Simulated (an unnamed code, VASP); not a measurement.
# Cross-check of TiFe between VASP and the unnamed code, part 2 of 2

One calculation is typed for both programs; each brings its own data sets and cutoff. How far apart do they land? The cell is taken from a series of VASP runs on this material, whose earlier steps may have relaxed, scaled or displaced it; both programs get it as it stands.

VASP 6.6.1 and the unnamed code.

So far: The structure; VASP: relaxation of cell and atoms, LDA.

**3. The unnamed code: relaxation of cell and atoms, LDA**

Level of this step: the unnamed code beside VASP: Kohn-Sham DFT, plane waves, LDA (unnamed code).

The unnamed code runs on its default PAW (the set named soft_2) files.

The same cell, functional (in two slightly different forms), mesh and smearing now go to the unnamed code, which takes its cutoff from its data sets.

Contents of input.yaml:

```yaml
crystal:
  lattice:
    - [2.8844943818, 0.0, 0.0]
    - [0.0, 2.8844943818, 0.0]
    - [0.0, 0.0, 2.8844943818]
  atoms:
    - { symbol: Fe, position: [0.0, 0.0, 0.0], spin: 3.0 }
    - { symbol: Ti, position: [0.5, 0.5, 0.5], spin: 1.0 }
hamiltonian:
  xc: lda
  pseudopotentials: { kind: paw }
magnetization:
  spin_polarized: true
kpoints:
  mp_grid: { grid: [16, 16, 16] }
scf:
  occupations: { method: methfessel_paxton, width: 0.15 }
relax:
  f_tol: 0.01
  max_steps: 60
  cell: { stress_tol: 0.05 }
output:
  forces: true
  stress: true
```

Command:

```
> dft run input.yaml --threads 4 --pin off --max-ram 9216MiB --backend cpu --events-out ev --progress --plain --runs-dir out
```

Numbers of over 12 decimals in the logs are rounded to 6 here.

What it wrote:

```text
Engine: dft, aarch64-unknown-linux-gnu
Pseudopotentials: kind: paw
Pseudopotential: Fe, paw, valence charge 16, recommended cutoff 420 eV (normal), Fe.paw
Pseudopotential: Ti, paw, valence charge 12, recommended cutoff 420 eV (normal), Ti.paw
Functional definition: SPW92
  exchange = slater_x
  correlation = pw_c
Crystal: 2 atoms, lattice volume = 24.000 Å³
Basis set: ecut = 420 eV, 461 PW (Γ)
Bands: 20, of which v1, the nominal top of the filled ones, is band 14 counted from 1 (13 counted from 0)
Symmetry: 48 space group operations
Space group: Pm-3m (ITA 221), of the structure as read, at distance tolerance 2.9e-5 Å
Magnetic group: BNS 221.92 (UNI 1594), of the structure as read, at distance tolerance 2.9e-5 Å
k-points: 165 of 4096
Non-local potential: Fe, projectors of the file, l = 0: 3, l = 1: 2, l = 2: 3, l = 3: 1
Non-local potential: Ti, projectors of the file, l = 0: 3, l = 1: 2, l = 2: 3, l = 3: 1
PAW form: soft (Blöchl's): semilocal exchange-correlation on the pseudo side does not see the compensation charge
PAW frozen core: Fe, regenerated for the run's functional, and the local potential with it (the file was generated under x = pbe(κ = 0.804, μ = 0.219515), c = pbe(β = 0.066725))
PAW frozen core: Ti, regenerated for the run's functional, and the local potential with it (the file was generated under x = pbe(κ = 0.804, μ = 0.219515), c = pbe(β = 0.066725))
PAW one-centre angular grid: Fe, 590 points (default); XC on 64 Gauss nodes
PAW one-centre angular grid: Ti, 590 points (default); XC on 64 Gauss nodes
Initial density: superposition of atomic densities (chi_scale 0.1, normalization cell)
Starting moments: Σ|m| = 4 μB on 2 of 2 sites
Initial wavefunctions: pseudopotential atomic-orbital guess
Functional: x = slater, c = lda
SCF iter   1: F=—  HF=-6869.397591 eV  |F-HF|=—  |Δ(HF+E_count)|=         —  Δρ=1.22e-1 (↑1.22e-1 ↓4.38e-2)  dr2=2.28e0  dr2_m=1.13e0  M=2.075 μB ∫|m|=2.210 μB  β_m=0.30  ethr=3.10e-3  ⟨swp⟩=4.2  Hψ=24113  notcnv=0
Mixer restart at iter 1: flushing history
preconditioner: auto → none  [metal: Δε(μ)=0.005 eV  Ē_g=6.249 eV  σ=0.150 eV  W_gap=0.02  n_scr=6 (ndim 8)  ℏωp=26.3 eV  f_vac=0.000  D(μ)=2.43/eV (n_scr^D=26)  sad-step TF]
SCF iter   2: F=—  HF=-6868.941076 eV  |F-HF|=—  |Δ(HF+E_count)|=   4.57e-1  Δρ=7.71e-2 (↑7.71e-2 ↓4.51e-2)  dr2=6.12e-1  dr2_m=7.37e-1  M=1.855 μB ∫|m|=2.127 μB  β_m=0.52  ethr=3.10e-3  ⟨swp⟩=2.4  Hψ=13024  notcnv=0  defer=218
SCF iter   3: F=—  HF=-6870.336702 eV  |F-HF|=—  |Δ(HF+E_count)|=    1.40e0  Δρ=8.02e-2 (↑8.02e-2 ↓4.01e-2)  dr2=1.16e0  dr2_m=5.67e-1  M=1.167 μB ∫|m|=2.006 μB  β_m=0.50  ethr=2.19e-3  ⟨swp⟩=3.2  Hψ=14248  notcnv=0  defer=218
SCF iter   4: F=—  HF=-6870.833520 eV  |F-HF|=—  |Δ(HF+E_count)|=   4.97e-1  Δρ=3.99e-2 (↑3.35e-2 ↓3.99e-2)  dr2=4.98e-2  dr2_m=2.83e-1  M=0.682 μB ∫|m|=1.903 μB  β_m=0.54  ethr=2.19e-3  ⟨swp⟩=2.9  Hψ=13417  notcnv=0  defer=267
SCF iter   5: F=—  HF=-6871.550587 eV  |F-HF|=—  |Δ(HF+E_count)|=         —  Δρ=9.20e-2 (↑9.20e-2 ↓8.57e-2)  dr2=9.84e-3  dr2_m=1.73e0  M=0.012 μB ∫|m|=0.440 μB  β_m=1.00  ethr=1.78e-4  ⟨swp⟩=2.2  Hψ=11352  notcnv=0  defer=268
Mixer restart at iter 5: flushing history
SCF iter   6: F=—  HF=-6871.362191 eV  |F-HF|=—  |Δ(HF+E_count)|=   1.88e-1  Δρ=2.79e-2 (↑3.71e-3 ↓2.79e-2)  dr2=2.04e-1  dr2_m=3.43e-2  M=0.013 μB ∫|m|=0.218 μB  β_m=0.68  ethr=1.79e-4  ⟨swp⟩=2.5  Hψ=13626  notcnv=0  defer=259
SCF iter   7: F=—  HF=-6871.486343 eV  |F-HF|=—  |Δ(HF+E_count)|=   1.24e-1  Δρ=5.08e-2 (↑5.08e-2 ↓3.01e-2)  dr2=1.34e0  dr2_m=2.39e-2  M=-0.001 μB ∫|m|=0.106 μB  β_m=0.34  ethr=1.79e-4  ⟨swp⟩=2.7  Hψ=15565  notcnv=0  defer=252  recentre
SCF iter   8: F=—  HF=-6871.347433 eV  |F-HF|=—  |Δ(HF+E_count)|=   1.39e-1  Δρ=1.61e-2 (↑4.59e-3 ↓1.61e-2)  dr2=2.95e-2  dr2_m=2.32e-2  M=0.007 μB ∫|m|=0.152 μB  β_m=0.19  ethr=1.79e-4  ⟨swp⟩=2.3  Hψ=15025  notcnv=0  defer=270
SCF iter   9: F=—  HF=-6871.343920 eV  |F-HF|=—  |Δ(HF+E_count)|=   3.51e-3  Δρ=7.83e-3 (↑7.27e-3 ↓7.83e-3)  dr2=5.54e-4  dr2_m=1.24e-2  M=0.003 μB ∫|m|=0.094 μB  β_m=0.47  ethr=1.05e-4  ⟨swp⟩=1.9  Hψ=9762  notcnv=0  defer=265
SCF iter  10: F=—  HF=-6871.344117 eV  |F-HF|=—  |Δ(HF+E_count)|=   1.97e-4  Δρ=2.66e-3 (↑2.66e-3 ↓1.57e-3)  dr2=2.51e-4  dr2_m=9.53e-4  M=-0.001 μB ∫|m|=0.028 μB  β_m=0.45  ethr=1.98e-6  ⟨swp⟩=2.1  Hψ=11378  notcnv=0  defer=265
SCF iter  11: F=—  HF=-6871.344238 eV  |F-HF|=—  |Δ(HF+E_count)|=   1.21e-4  Δρ=4.13e-4 (↑4.13e-4 ↓3.18e-4)  dr2=5.13e-6  dr2_m=2.57e-5  M=-0.000 μB ∫|m|=0.004 μB  β_m=0.71  ethr=8.96e-7  ⟨swp⟩=1.6  Hψ=8679  notcnv=0  defer=265
SCF iter  12: F=—  HF=-6871.341041 eV  |F-HF|=—  |Δ(HF+E_count)|=         —  Δρ=1.91e-4 (↑1.91e-4 ↓1.76e-4)  dr2=1.72e-5  dr2_m=8.27e-8  M=-0.000 μB ∫|m|=0.001 μB  β_m=0.71  ethr=1.83e-8  ⟨swp⟩=2.0  Hψ=9886  notcnv=0  defer=265
Mixer restart at iter 12: flushing history
iteration 12: the input's own smearing fills from here on; a Gaussian of 0.15 eV has filled iterations ahead of it
SCF iter  13: F=—  HF=-6871.341094 eV  |F-HF|=—  |Δ(HF+E_count)|=   5.31e-5  S|Δr|=    0.00e0  Δρ=1.01e-3 (↑9.81e-4 ↓1.01e-3)  dr2=9.54e-4  dr2_m=4.58e-8  M=0.000 μB ∫|m|=0.001 μB  β_m=0.39  ethr=1.83e-8  ⟨swp⟩=2.1  Hψ=11134  notcnv=0  defer=265  recentre
SCF iter  14: F=—  HF=-6871.341044 eV  |F-HF|=—  |Δ(HF+E_count)|=   5.05e-5  S|Δr|=    0.00e0  Δρ=3.37e-4 (↑3.37e-4 ↓3.09e-4)  dr2=1.01e-4  dr2_m=5.75e-8  M=0.000 μB ∫|m|=0.001 μB  β_m=0.28  ethr=1.83e-8  ⟨swp⟩=2.1  Hψ=11129  notcnv=0  defer=265
SCF iter  15: F=—  HF=-6871.341038 eV  |F-HF|=—  |Δ(HF+E_count)|=   5.85e-6  S|Δr|=    0.00e0  Δρ=3.96e-5 (↑3.96e-5 ↓3.31e-5)  dr2=3.39e-7  dr2_m=4.38e-8  M=0.000 μB ∫|m|=0.001 μB  β_m=0.43  ethr=1.83e-8  ⟨swp⟩=2.0  Hψ=8225  notcnv=0  defer=265
SCF iter  16: F=—  HF=-6871.341038 eV  |F-HF|=—  |Δ(HF+E_count)|=   8.18e-8  S|Δr|=    0.00e0  Δρ=1.23e-5 (↑7.95e-6 ↓1.23e-5)  dr2=4.50e-9  dr2_m=2.22e-8  M=0.000 μB ∫|m|=0.000 μB  β_m=0.71  ethr=3.57e-10  ⟨swp⟩=2.5  Hψ=21303  notcnv=0
SCF iter  17: F=—  HF=-6871.341038 eV  |F-HF|=—  |Δ(HF+E_count)|=   7.06e-9  S|Δr|=    0.00e0  Δρ=1.03e-5 (↑4.88e-6 ↓1.03e-5)  dr2=6.95e-9  dr2_m=1.19e-8  M=0.000 μB ∫|m|=0.000 μB  β_m=0.86  ethr=1.61e-11  ⟨swp⟩=3.0  Hψ=14261  notcnv=0
SCF iter  18: F=—  HF=-6871.341038 eV  |F-HF|=—  |Δ(HF+E_count)|=   6.18e-9  S|Δr|=    0.00e0  Δρ=2.51e-6 (↑2.51e-6 ↓2.04e-6)  dr2=4.54e-9  dr2_m=5.47e-11  M=0.000 μB ∫|m|=0.000 μB  β_m=0.91  ethr=1.61e-11  ⟨swp⟩=3.0  Hψ=15724  notcnv=0
SCF iter  19: F=-6871.341038 eV  HF=-6871.341038 eV  |F-HF|=1.82e-12  |Δ(HF+E_count)|=  2.33e-10  S|Δr|=    0.00e0  Δρ=1.40e-7 (↑1.04e-7 ↓1.40e-7)  dr2=5.27e-12  dr2_m=1.98e-12  M=0.000 μB ∫|m|=0.000 μB  ethr=1.61e-11  ⟨swp⟩=2.1  Hψ=12587  notcnv=0
WARN: the starting moments were not kept: the SCF closed with an absolute magnetisation of 5.2e-7 μB, where they sum to 4 μB in size (2 sites). That is at most 0.1 of that sum. Measured as dr2_m measures the in/out step, that magnetisation stands 1.7e-13 eV from none, at or under the dr2_threshold of 1.0e-7 eV: it is no larger than a step whose dr2_m would equal this threshold. The system may hold no moment; this SCF [...]
SCF 1 converged in 19 iterations: F = -6871.341038 eV  dr2 = 5.27e-12
  greatest PAW one-centre occupation: 1.001 electrons in one spin orbital (limit 2), on the Fe atom at site 0 (counted from 0), in its partial waves of l = 1
relax step   1: F+E_penalty+E_count = -6871.34103784 eV  Δ(F+E_penalty+E_count) = +0.000e0 eV  max|allowed force component| = 2.261e-29 eV/Å  Δτ_max = 0.0000 Å  P = +0.301 GPa  Ω = 24.000 Å³  (19 SCF iters, dr2 threshold 1.00e-7 eV, accepted)
[...]
relax step   2: F+E_penalty+E_count = -6871.34104275 eV  Δ(F+E_penalty+E_count) = -4.916e-6 eV  max|allowed force component| = 2.498e-29 eV/Å  Δτ_max = 0.0000 Å  P = +0.043 GPa  Ω = 24.027 Å³  energy of the carried Pulay correction = -2.412e-5 eV  (8 SCF iters, dr2 threshold 2.00e-7 eV, accepted)
[...]
relax step   3: F+E_penalty+E_count = -6871.34106167 eV  Δ(F+E_penalty+E_count) = -1.891e-5 eV  max|allowed force component| = 2.551e-29 eV/Å  Δτ_max = 0.0000 Å  P = +0.046 GPa  Ω = 24.027 Å³  stress off target by 4.56e-2 GPa  SCF on the basis re-selected at this cell (its energy is not comparable with the rows above)  (5 SCF iters)
basis re-selected at this cell: Δ(F+E_penalty+E_count) = -1.891e-5 eV, ΔP = +0.002 GPa vs the last step (what re-selecting the basis moved, of the pressure what is left beyond the Pulay correction that the steps carried, after the strain that the cell walked since its last selection, with what the two solves' SCF thresholds leave and, on support functions, any second-order correction that the steps lacked; it is no m [...]
SCF converged after 5 iterations
Stability not checked: this state was not tested for a lower state beside it, because cold or Methfessel-Paxton smearing, or corrected tetrahedra, fill the levels in a way that the test cannot read (fill_not_monotonic; see scf.lower_state_search)
Magnetization: -0.0000 μB (14.0000 up, 14.0000 down)
Absolute magnetization: 0.0000 μB (∫|ρ↑−ρ↓|, with the PAW one-centre terms)
Spin contamination: 0.0000 ħ² per cell (⟨S²⟩ above its minimum at these occupations)
Per-site moments (μB) at R_I (Å): [(-2.340888612601566e-6, 1.030830), (1.3813570055103384e-6, 1.030830)]
Free energy (F): -6871.341062 eV
Harris-Foulkes:  -6871.341062 eV  (|F-HF|=8.19e-12)
Internal energy: -6871.341957 eV  (E = F + TS)
E sigma→0 (E₀):  -6871.341285 eV
Entropy (-TS):   0.000895 eV (0.448 meV/atom)
Fermi energy:    18.570434 eV
--- Per-component energies (eV) ---
  E_band       = -305.394349
  E_kinetic    = 634.982054
  E_local      = -2807.694993  (includes V_loc(G=0)·N_el)
  E_nonlocal   = 228.994931
  E_hartree    = 1193.025395
  E_xc         = -217.676867
  E_vxc        = -278.313047  (∫ρ·V_xc dr)
  E_paw        = -2303.604385  (= ΣΔE_a)
  E_vpaw       = -469.414853  (= ΣTr[D̂ρ^β])
  E_aug_tail   = 0.000962  (compensation charges beyond the density's cutoff)
  E_ewald      = -3600.096539
  E_core_change = 0.727486  (= ΣΔE_core)
  E_smearing   = 0.000895  (= −TS)
  E_closure    = -0.000000  (closes the sum)
  Σ components = -6871.341062   (vs F -6871.341062, Δ=0.00e0)
--- Forces (eV/Å), atoms counted from 1 ---
  atom   1  Fe     0.00000000     0.00000000    -0.00000000
  atom   2  Ti    -0.00000000     0.00000000    -0.00000000
  max |Σ_I F_I| component: 5.00e-29 eV/Å
--- Stress (GPa, compression-positive) ---
        0.045598       0.000000      -0.000000
        0.000000       0.045598      -0.000000
       -0.000000      -0.000000       0.045598
  P = ⅓ Tr σ = 0.0456 GPa (0.456 kbar)
--- Relaxed structure (2 steps of the walk, 2 accepted, 1 SCFs on fresh bases) ---
  F+E_penalty+E_count = -6871.34106167 eV   max|allowed force component| = 2.551e-29 eV/Å   (the final SCF, on the basis selected at the relaxed cell)
  cell:  # Å, volume = 24.0269 Å³
    - [2.885576, 0, 0]
    - [0, 2.885576, 0.0]
    - [0.0, 0.0, 2.885576]
  atoms:
    - { symbol: Fe, position: [0.0, 0, 0] }
    - { symbol: Ti, position: [0.500000, 0.500000, 0.500000] }
```

The job ended after 9.4 s (4 threads of Arm Neoverse V2, shared host; peak memory 0.43 GiB; 34 s of CPU time).

**4. Differences**

Known differences besides the potentials themselves: the two LDA forms differ slightly; both relaxations stop at a tolerance, which leaves soft axes loose, and VASP keeps its plane-wave basis; the data sets hold 28 valence electrons in the unnamed code (default PAW (the set named soft_2) files) and 20 in VASP; the cutoff is 420 eV in the unnamed code and 450 eV in VASP; VASP's log shows a relativistic correction to its local exchange, the unnamed code's none; the unnamed code adds a Pulay correction to the stress that steers its cell, VASP none. Total energies have different zeros and are not compared.

Both answers:

```
                                         quantity  unnamed  VASP  difference
                                      volume (Å³)   24.03  23.97     +0.22 %
edge a after relaxation, in the typed setting (Å)   2.886  2.884     +0.07 %
```

The walks stopped with 0.05 GPa left in the unnamed code and 0.03 GPa in VASP; each walk ends within a tolerance, so the volume difference is uncertain by about these residues over the bulk modulus, most in soft cells.

**5. Results**

```yaml
difference_in_volume_relaxation_of_cell_and_atoms_lda: 0.22 %
```

What this shows: The difference in volume is 0.22 % (relaxation of cell and atoms, LDA), within the 1.2 % picked in this series as the mark of a large difference, as far as the stopping tolerances let one tell. Such differences can come from data sets, numerical settings and the points named under the comparisons, not from the functional's error against experiment.

[Lines on the potential files, build, host, timing and source positions are cut from VASP's logs without a mark.]

[Logs are printed without paths, hosts, clocks, repeated set-up lines and the standing remarks that a program may print on its own settings, such as how far it seeks lower states.]

[Hosts, paths, dates, database ids (printed as entryN), source tags and the programs' standing remarks are cut or masked in the printed files.]
